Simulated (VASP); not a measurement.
## CuF2: magnetic moments, functional by functional

Aim: the magnetic moments of CuF2 at several levels of theory. The starting structure is a measured crystal structure from the Crystallography Open Database. The reference starts from antiferromagnetic moments, in one pattern that fits into this cell.

Method: Kohn-Sham DFT with plane waves and PAW; PBEsol, LDA, PBE, r2SCAN, PBEsol + spin-orbit coupling and HSE06, in VASP 6.6.1.

### Step 1. The starting structure

It takes space group P2_1/c (No. 14, monoclinic). The conventional cell has a = 3.320 Å, b = 4.540 Å, c = 5.343 Å, α = 90.00°, β = 121.44°, γ = 90.00°. Nearest to Cu lie 6 F at 1.91 to 2.31 Å. F has 3 Cu at 1.91 to 2.31 Å nearest. Farther neighbours and most contacts between anions are not listed.

Structure file:

```cif
data_structure
_symmetry_space_group_name_H-M 'P 1'
_symmetry_Int_Tables_number 1
_cell_length_a 3.3200
_cell_length_b 4.5400
_cell_length_c 5.3433
_cell_angle_alpha 90.000
_cell_angle_beta 121.437
_cell_angle_gamma 90.000
_cell_volume 68.72
loop_
_atom_site_label
_atom_site_type_symbol
_atom_site_fract_x
_atom_site_fract_y
_atom_site_fract_z
_atom_site_occupancy
Cu1 Cu 0.00000 0.50000 0.50000 1
Cu2 Cu 0.00000 0.00000 0.00000 1
F3 F 0.25600 0.20000 0.80000 1
F4 F 0.74400 0.70000 0.70000 1
F5 F 0.74400 0.80000 0.20000 1
F6 F 0.25600 0.30000 0.30000 1
```

### Step 2. Run with PBEsol

PBEsol restores the gradient expansion of exchange and is tuned for the cells of solids.

Input file INCAR:

```
SYSTEM = CuF2
PREC = Accurate
ENCUT = 480
EDIFF = 1E-07
NELM = 200
ISMEAR = 0
SIGMA = 0.03
LREAL = .FALSE.
ALGO = Normal
GGA = PS
NBANDS = 34
ISPIN = 2
MAGMOM = 0.72 -0.72 0 0 0 0
LASPH = .TRUE.
LMAXMIX = 4
LORBIT = 11
LWAVE = .FALSE.
LCHARG = .FALSE.
KPAR = 8
```

Input file POSCAR:

```
CuF2
1.0
    3.3200000000      0.0000000000      0.0000000000
    0.0000000000      4.5400000000      0.0000000000
   -2.7868682953      0.0000000000      4.5589330534
Cu F
2 4
Direct
    0.0000000000      0.5000000000      0.5000000000
    0.0000000000      0.0000000000      0.0000000000
    0.2560000000      0.2000000000      0.8000000000
    0.7440000000      0.7000000000      0.7000000000
    0.7440000000      0.8000000000      0.2000000000
    0.2560000000      0.3000000000      0.3000000000
```

Input file KPOINTS:

```
Automatic mesh
0
Gamma
8 6 6
0 0 0
```

The projector-augmented-wave data sets are Cu and F (PBE family, release 64).

Started as:

```console
$ mpirun -np 8 vasp_std
```

The program printed:

```text
[banner, memory and clock lines left out]
running    8 mpi-ranks, on    1 nodes
 distrk:  each k-point on    1 cores,    8 groups
 distr:  one band on    1 cores,    1 groups

 POSCAR found type information on POSCAR CuF
 POSCAR found :  2 types and       6 ions
|                                                                             |
|           W    W    AA    RRRRR   N    N  II  N    N   GGGG   !!!           |
|           W    W   A  A   R    R  NN   N  II  NN   N  G    G  !!!           |
|           W    W  A    A  R    R  N N  N  II  N N  N  G       !!!           |
|           W WW W  AAAAAA  RRRRR   N  N N  II  N  N N  G  GGG   !            |
|           WW  WW  A    A  R   R   N   NN  II  N   NN  G    G                |
|           W    W  A    A  R    R  N    N  II  N    N   GGGG   !!!           |
|                                                                             |
|     For optimal performance we recommend to set                             |
|       NCORE = 2 up to number-of-cores-per-socket                            |
|     NCORE specifies how many cores store one orbital (NPAR=cpu/NCORE).      |
|     This setting can greatly improve the performance of VASP for DFT.       |
|     The default, NCORE=1 might be grossly inefficient on modern             |
|     multi-core architectures or massively parallel machines. Do your        |
|     Unfortunately you need to use the default for GW and RPA                |
|     calculations (for HF NCORE is supported but not extensively tested      |
|     yet).                                                                   |
|                                                                             |

|                                                                             |
|               ----> ADVICE to this user running VASP <----                  |
|                                                                             |
|     You enforced a specific xc type in the INCAR file but a different       |
|     [... a line on the potential file left out ...]
|     I HOPE YOU KNOW WHAT YOU ARE DOING!                                     |
|                                                                             |

 LDA part: xc-table for (Slater+PW92), standard interpolation
 POSCAR, INCAR and KPOINTS ok, starting setup
 FFT: planning ... GRIDC
 FFT: planning ... GRID_SOFT
 FFT: planning ... GRID
 WAVECAR not read
 entering main loop
       N       E                     dE             d eps       ncg     rms          rms(c)
DAV:   1     0.603373976200E+03    0.60337E+03   -0.23523E+04 14648   0.196E+03
DAV:   2     0.542633130641E+02   -0.54911E+03   -0.50386E+03 15002   0.475E+02
DAV:   3    -0.272414017543E+02   -0.81505E+02   -0.78287E+02 16282   0.202E+02
DAV:   4    -0.306821803456E+02   -0.34408E+01   -0.34139E+01 19348   0.452E+01
DAV:   5    -0.307396603467E+02   -0.57480E-01   -0.57396E-01 17684   0.548E+00    0.154E+01
DAV:   6    -0.258463500060E+02    0.48933E+01   -0.32175E+01 19170   0.100E+02    0.766E+00
DAV:   7    -0.253388418416E+02    0.50751E+00   -0.45476E+00 19646   0.740E+01    0.310E+00
DAV:   8    -0.253369671926E+02    0.18746E-02   -0.75638E-01 21240   0.771E+00    0.157E+00
DAV:   9    -0.252914844513E+02    0.45483E-01   -0.62847E-02 22882   0.809E+00    0.817E-01
DAV:  10    -0.252960175428E+02   -0.45331E-02   -0.20735E-02 21632   0.198E+00    0.340E-01
DAV:  11    -0.252955390514E+02    0.47849E-03   -0.15208E-03 21534   0.164E+00    0.851E-02
DAV:  12    -0.252956312671E+02   -0.92216E-04   -0.76942E-04 21584   0.280E-01    0.503E-02
DAV:  13    -0.252956515766E+02   -0.20309E-04   -0.16840E-04 20820   0.204E-01    0.268E-02
DAV:  14    -0.252956542480E+02   -0.26714E-05   -0.49232E-05 22040   0.872E-02    0.191E-02
DAV:  15    -0.252956611967E+02   -0.69487E-05   -0.17019E-05 21522   0.632E-02    0.106E-02
DAV:  16    -0.252956606867E+02    0.50998E-06   -0.32980E-06 22298   0.330E-02    0.511E-03
DAV:  17    -0.252956606889E+02   -0.21209E-08   -0.56192E-07 13976   0.159E-02
   1 F= -.25295661E+02 E0= -.25295658E+02  d E =-.546061E-05  mag=     0.0000
```

The job ended after 91 s (8 MPI ranks of Intel Xeon Platinum 8375C at 2.90GHz (Ice Lake), shared host; peak memory 3.3 GiB).

The logs omit lines about the potential files and the build; timing stands in the text.

Parts of OUTCAR (step 2):

```text
ion  position               nearest neighbor table
   1  0.000  0.500  0.500-   4 1.91   6 1.91   5 1.93   3 1.93   4 2.31   6 2.31
   2  0.000  0.000  0.000-   3 1.91   5 1.91   4 1.93   6 1.93   5 2.31   3 2.31
   3  0.256  0.200  0.800-   2 1.91   1 1.93   2 2.31
   4  0.744  0.700  0.700-   1 1.91   2 1.93   1 2.31
   5  0.744  0.800  0.200-   2 1.91   1 1.93   2 2.31
   6  0.256  0.300  0.300-   1 1.91   2 1.93   1 2.31

  LATTYP: Found a simple monoclinic cell.
 ALAT       =     3.3200000000
 B/A-ratio  =     1.3674698795
 C/A-ratio  =     1.3825301205
 COS(beta)  =    -0.1161506982

 Subroutine GETGRP returns: Found  4 space group operations
 (whereof  2 operations were pure point group operations)

The static configuration has the point symmetry S_2 .
 The point group associated with its full space group is C_2h.

 Found    104 irreducible k-points:

   k-points           NKPTS =    104   k-points in BZ     NKDIM =    104   number of bands    NBANDS=     34

   dimension x,y,z NGX =    24 NGY =   32 NGZ =   40
   dimension x,y,z NGXF=    48 NGYF=   64 NGZF=   80

   ENCUT  =  480.0 eV  35.28 Ry    5.94 a.u.   5.93  8.11  9.55*2*pi/ulx,y,z

   NELECT =      50.0000    total number of electrons

 k-points in reciprocal lattice and weights: Automatic mesh
   0.00000000  0.00000000  0.00000000       0.003
   0.12500000  0.00000000  0.00000000       0.007
   0.25000000  0.00000000  0.00000000       0.007
   0.37500000  0.00000000 -0.00000000       0.007
   0.50000000  0.00000000  0.00000000       0.003
   0.00000000  0.16666667  0.00000000       0.007
   0.12500000  0.16666667  0.00000000       0.014
   0.25000000  0.16666667  0.00000000       0.014
   0.37500000  0.16666667 -0.00000000       0.014
[...]
0.37500000  0.50000000  0.50000000       0.007
   0.50000000  0.50000000  0.50000000       0.003

 average (electrostatic) potential at core
       1 -68.9563       2 -68.9563       3 -77.3714       4 -77.3714       5 -77.3714
       6 -77.3714

 E-fermi :   1.5483

 spin component 1
 k-point     1 :       0.0000    0.0000    0.0000
  band No.  band energies     occupation
    ...
     21       0.0127      1.00000
     22       0.3327      1.00000
     23       0.5926      1.00000
     24       1.1621      1.00000
     25       1.4955      0.99360
     26       2.3472      0.00000
     27       4.7364      0.00000
     28      10.0927      0.00000
     29      10.2184      0.00000
     30      11.0981      0.00000
    ...

 k-point     2 :       0.1250    0.0000    0.0000
  band No.  band energies     occupation
    ...
     21       0.1175      1.00000
     22       0.4657      1.00000
     23       0.5510      1.00000
     24       1.0193      1.00000
     25       1.3429      1.00000
     26       2.3301      0.00000
     27       5.2569      0.00000
     28      10.3239      0.00000
     29      10.5095      0.00000
     30      11.4045      0.00000
    ...

 k-point     3 :       0.2500    0.0000    0.0000
  band No.  band energies     occupation
    ...
     21       0.2650      1.00000
     22       0.4536      1.00000
     23       0.6536      1.00000
     24       0.7443      1.00000
     25       1.0491      1.00000
     26       2.3164      0.00000
     27       6.5695      0.00000
     28      10.4751      0.00000
     29      11.3461      0.00000
     30      12.0423      0.00000
    ...

 k-point     4 :       0.3750    0.0000   -0.0000
  band No.  band energies     occupation
    ...
     21       0.2478      1.00000
     22       0.3627      1.00000
     23       0.4512      1.00000
     24       0.5705      1.00000
     25       1.2315      1.00000
     26       2.3371      0.00000
     27       8.1988      0.00000
     28      10.6048      0.00000
     29      11.2633      0.00000
     30      11.6834      0.00000
    ...

 k-point     5 :       0.5000    0.0000    0.0000
  band No.  band energies     occupation
    ...
     21       0.1634      1.00000
     22       0.3248      1.00000
     23       0.4122      1.00000
     24       0.5299      1.00000
     25       1.3737      1.00000
     26       2.3567      0.00000
     27       9.4595      0.00000
     28      10.3717      0.00000
     29      10.7692      0.00000
     30      11.1295      0.00000
    ...

 k-point     6 :       0.0000    0.1667    0.0000
  band No.  band energies     occupation
    ...
     21       0.0272      1.00000
     22       0.3508      1.00000
     23       0.5552      1.00000
     24       1.1229      1.00000
     25       1.4549      0.99999
     26       2.2864      0.00000
     27       5.1199      0.00000
     28       9.6125      0.00000
     29      10.3729      0.00000
     30      11.2226      0.00000
    ...

  Total       -0.3044028     -0.6899805     -0.7684343      0.0000000      0.0000000      0.0975952
  in kB       -7.0974454    -16.0875621    -17.9167880      0.0000000      0.0000000      2.2755264
  external PRESSURE =     -13.7005985 kB  Pullay stress =       0.0000000 kB

  energy-cutoff  :      480.00
  volume of cell :       68.72
      direct lattice vectors                 reciprocal lattice vectors
     3.320000000  0.000000000  0.000000000     0.301204819  0.000000000  0.184126012
     0.000000000  4.540000000  0.000000000     0.000000000  0.220264317  0.000000000
    -2.786868295  0.000000000  4.558933053     0.000000000  0.000000000  0.219349569

 POSITION                                       TOTAL-FORCE (eV/Angst)
 -----------------------------------------------------------------------------------
     -1.39343      2.27000      2.27947         0.000000      0.000000      0.000000
      0.00000      0.00000      0.00000        -0.000000      0.000000      0.000000
     -1.37957      0.90800      3.64715        -0.003529      0.158138     -0.160142
      0.51927      3.17800      3.19125         0.003529      0.158138      0.160142
      1.91271      3.63200      0.91179         0.003529     -0.158138      0.160142
      0.01386      1.36200      1.36768        -0.003529     -0.158138     -0.160142
 -----------------------------------------------------------------------------------
    total drift:                                0.000000      0.000000     -0.000000

  FREE ENERGIE OF THE ION-ELECTRON SYSTEM (eV)
  ---------------------------------------------------
  free  energy   TOTEN  =       -25.2956606889 eV

  energy  without entropy=      -25.2956552282  energy(sigma->0) =      -25.29565796

 total charge
# of ion       s       p       d       tot
------------------------------------------
    1        0.301   0.335   9.083   9.719
    2        0.301   0.335   9.083   9.719
    3        1.741   4.327   0.000   6.069
    4        1.741   4.327   0.000   6.069
    5        1.741   4.327   0.000   6.069
    6        1.741   4.327   0.000   6.069
--------------------------------------------------
tot          7.567  17.980  18.166  43.714

 magnetization (x)
# of ion       s       p       d       tot
------------------------------------------
    1       -0.004  -0.004   0.591   0.583
    2        0.004   0.004  -0.591  -0.583
    3        0.000   0.000   0.000   0.000
    4       -0.000  -0.000   0.000  -0.000
    5        0.000   0.000   0.000   0.000
    6       -0.000  -0.000   0.000  -0.000
--------------------------------------------------
tot          0.000   0.000   0.000   0.000

[... 1 further part left out ...]
```

The PAW data sets were made with PBE, which is usual practice but a small mismatch for other functionals.

PBEsol: the moments inside the Cu spheres have a mean size of 0.58 μB, and the cell carries 0.00 μB, with a gap of 0.11 eV on the mesh.

### Step 3. Run with LDA

LDA, the lowest rung, knows the local density alone.

Edit INCAR of step 2 so:

```diff
@@ -9,3 +9,3 @@
 ALGO = Normal
-GGA = PS
+GGA = CA
 NBANDS = 34
```

POSCAR is that of step 2.

KPOINTS is that of step 2.

Potentials, in the order of the species: Cu and F (LDA family, release 64).

Started as:

```console
$ mpirun -np 8 vasp_std
```

The program printed:

```text
[banner, memory and clock lines left out]
running    8 mpi-ranks, on    1 nodes
[...]
[... a notice as in an earlier step ...]

 LDA part: xc-table for (Slater(with rela. corr.)+CA(PZ))
 , standard interpolation
 POSCAR, INCAR and KPOINTS ok, starting setup
[...]
entering main loop
       N       E                     dE             d eps       ncg     rms          rms(c)
DAV:   1     0.598062188662E+03    0.59806E+03   -0.23462E+04 14744   0.199E+03
DAV:   2     0.522902479945E+02   -0.54577E+03   -0.50053E+03 14914   0.476E+02
DAV:   3    -0.295981557282E+02   -0.81888E+02   -0.78553E+02 16434   0.204E+02
DAV:   4    -0.331461511275E+02   -0.35480E+01   -0.35195E+01 19594   0.460E+01
[...]
DAV:  14    -0.275016132176E+02   -0.12401E-05   -0.24127E-05 21486   0.571E-02    0.135E-02
DAV:  15    -0.275016137314E+02   -0.51382E-06   -0.45302E-06 21846   0.424E-02    0.465E-03
DAV:  16    -0.275016137858E+02   -0.54417E-07   -0.47111E-07 12172   0.137E-02
   1 F= -.27501614E+02 E0= -.27501291E+02  d E =-.645904E-03  mag=    -0.0000
```

Wall time 78 s (8 MPI ranks); peak memory 3.1 GiB.

Parts of OUTCAR (step 3):

```text
  Total       -3.1123741     -3.1813984     -3.2646643      0.0000000      0.0000000      0.4072115
  in kB      -72.5680119    -74.1773794    -76.1188053      0.0000000      0.0000000      9.4945308
  external PRESSURE =     -74.2880656 kB  Pullay stress =       0.0000000 kB

 POSITION                                       TOTAL-FORCE (eV/Angst)
 -----------------------------------------------------------------------------------
     -1.39343      2.27000      2.27947        -0.000000      0.000000      0.000000
      0.00000      0.00000      0.00000         0.000000      0.000000      0.000000
     -1.37957      0.90800      3.64715        -0.111984      0.157912     -0.161012
      0.51927      3.17800      3.19125         0.111984      0.157912      0.161012
      1.91271      3.63200      0.91179         0.111984     -0.157912      0.161012
      0.01386      1.36200      1.36768        -0.111984     -0.157912     -0.161012
 -----------------------------------------------------------------------------------
    total drift:                                0.000000      0.000000     -0.000000

  FREE ENERGIE OF THE ION-ELECTRON SYSTEM (eV)
  ---------------------------------------------------
  free  energy   TOTEN  =       -27.5016137858 eV

  energy  without entropy=      -27.5009678814  energy(sigma->0) =      -27.50129083

 magnetization (x)
# of ion       s       p       d       tot
------------------------------------------
    1       -0.003  -0.003   0.511   0.505
    2        0.003   0.003  -0.511  -0.505
    3        0.000  -0.002   0.000  -0.001
    4       -0.000   0.002   0.000   0.001
    5        0.000  -0.002   0.000  -0.001
    6       -0.000   0.002   0.000   0.001
--------------------------------------------------
tot          0.000   0.000   0.000   0.000

[... 2 parts as in an earlier step ...]

[... 1 further part left out ...]
[key lines of the parts left out:]
E-fermi :   1.1944
```

LDA: the moments inside the Cu spheres have a mean size of 0.51 μB, and the cell carries 0.00 μB, with no gap.

### Step 4. Run with PBE

PBE, the usual starting point, adds the gradient of the density.

Edit INCAR of step 3 so:

```diff
@@ -9,3 +9,3 @@
 ALGO = Normal
-GGA = CA
+GGA = PE
 NBANDS = 34
```

POSCAR is that of step 3.

KPOINTS is that of step 3.

PAW data sets: Cu and F (PBE family, release 64).

Started as:

```console
$ mpirun -np 8 vasp_std
```

The program printed:

```text
[banner, memory and clock lines left out]
running    8 mpi-ranks, on    1 nodes
[...]
[... a notice as in an earlier step ...]

 LDA part: xc-table for (Slater+PW92), standard interpolation
 POSCAR, INCAR and KPOINTS ok, starting setup
[...]
entering main loop
       N       E                     dE             d eps       ncg     rms          rms(c)
DAV:   1     0.610972935604E+03    0.61097E+03   -0.23587E+04 14632   0.197E+03
DAV:   2     0.560871248752E+02   -0.55489E+03   -0.50879E+03 15032   0.478E+02
DAV:   3    -0.259480718282E+02   -0.82035E+02   -0.78874E+02 16200   0.203E+02
DAV:   4    -0.293554320012E+02   -0.34074E+01   -0.33817E+01 19236   0.451E+01
[...]
DAV:  15    -0.237316126111E+02   -0.79669E-05   -0.43096E-05 20254   0.737E-02    0.117E-02
DAV:  16    -0.237316125491E+02    0.62020E-07   -0.28930E-06 22758   0.468E-02    0.446E-03
DAV:  17    -0.237316125686E+02   -0.19522E-07   -0.46547E-07 13242   0.132E-02
   1 F= -.23731613E+02 E0= -.23731613E+02  d E =-.163709E-10  mag=    -0.0000
```

Run time: 95 s. Hardware: 8 MPI ranks; peak memory 3.4 GiB; 12 min of CPU time.

OUTCAR, selected parts (step 4):

```text
  Total        2.4413792      1.8650864      1.7968338      0.0000000      0.0000000     -0.2741313
  in kB       56.9231165     43.4862932     41.8949185      0.0000000      0.0000000     -6.3916365
  external PRESSURE =      47.4347760 kB  Pullay stress =       0.0000000 kB

 POSITION                                       TOTAL-FORCE (eV/Angst)
 -----------------------------------------------------------------------------------
     -1.39343      2.27000      2.27947         0.000000      0.000000      0.000000
      0.00000      0.00000      0.00000         0.000000      0.000000      0.000000
     -1.37957      0.90800      3.64715         0.103925      0.159966     -0.160374
      0.51927      3.17800      3.19125        -0.103925      0.159966      0.160374
      1.91271      3.63200      0.91179        -0.103925     -0.159966      0.160374
      0.01386      1.36200      1.36768         0.103925     -0.159966     -0.160374
 -----------------------------------------------------------------------------------
    total drift:                                0.000000      0.000000     -0.000000

  FREE ENERGIE OF THE ION-ELECTRON SYSTEM (eV)
  ---------------------------------------------------
  free  energy   TOTEN  =       -23.7316125686 eV

  energy  without entropy=      -23.7316125686  energy(sigma->0) =      -23.73161257

 magnetization (x)
# of ion       s       p       d       tot
------------------------------------------
    1       -0.004  -0.004   0.622   0.614
    2        0.004   0.004  -0.622  -0.614
    3        0.000   0.000   0.000   0.001
    4       -0.000  -0.000   0.000  -0.001
    5        0.000   0.000   0.000   0.001
    6       -0.000  -0.000   0.000  -0.001
--------------------------------------------------
tot          0.000   0.000   0.000   0.000

[... 2 parts as in an earlier step ...]

[... 1 further part left out ...]
[key lines of the parts left out:]
E-fermi :   1.7304
```

PBE: the moments inside the Cu spheres have a mean size of 0.61 μB, and the cell carries 0.00 μB, with a gap of 0.24 eV on the mesh.

[end of part 1 of 2]

[Lines on the potential files, build, host, timing and source positions are cut from VASP's logs without a mark.]

[Logs are printed without paths, hosts, clocks, repeated set-up lines and the standing remarks that a program may print on its own settings, such as how far it seeks lower states.]

[Hosts, paths, dates, database ids (printed as entryN), source tags and the programs' standing remarks are cut or masked in the printed files.]
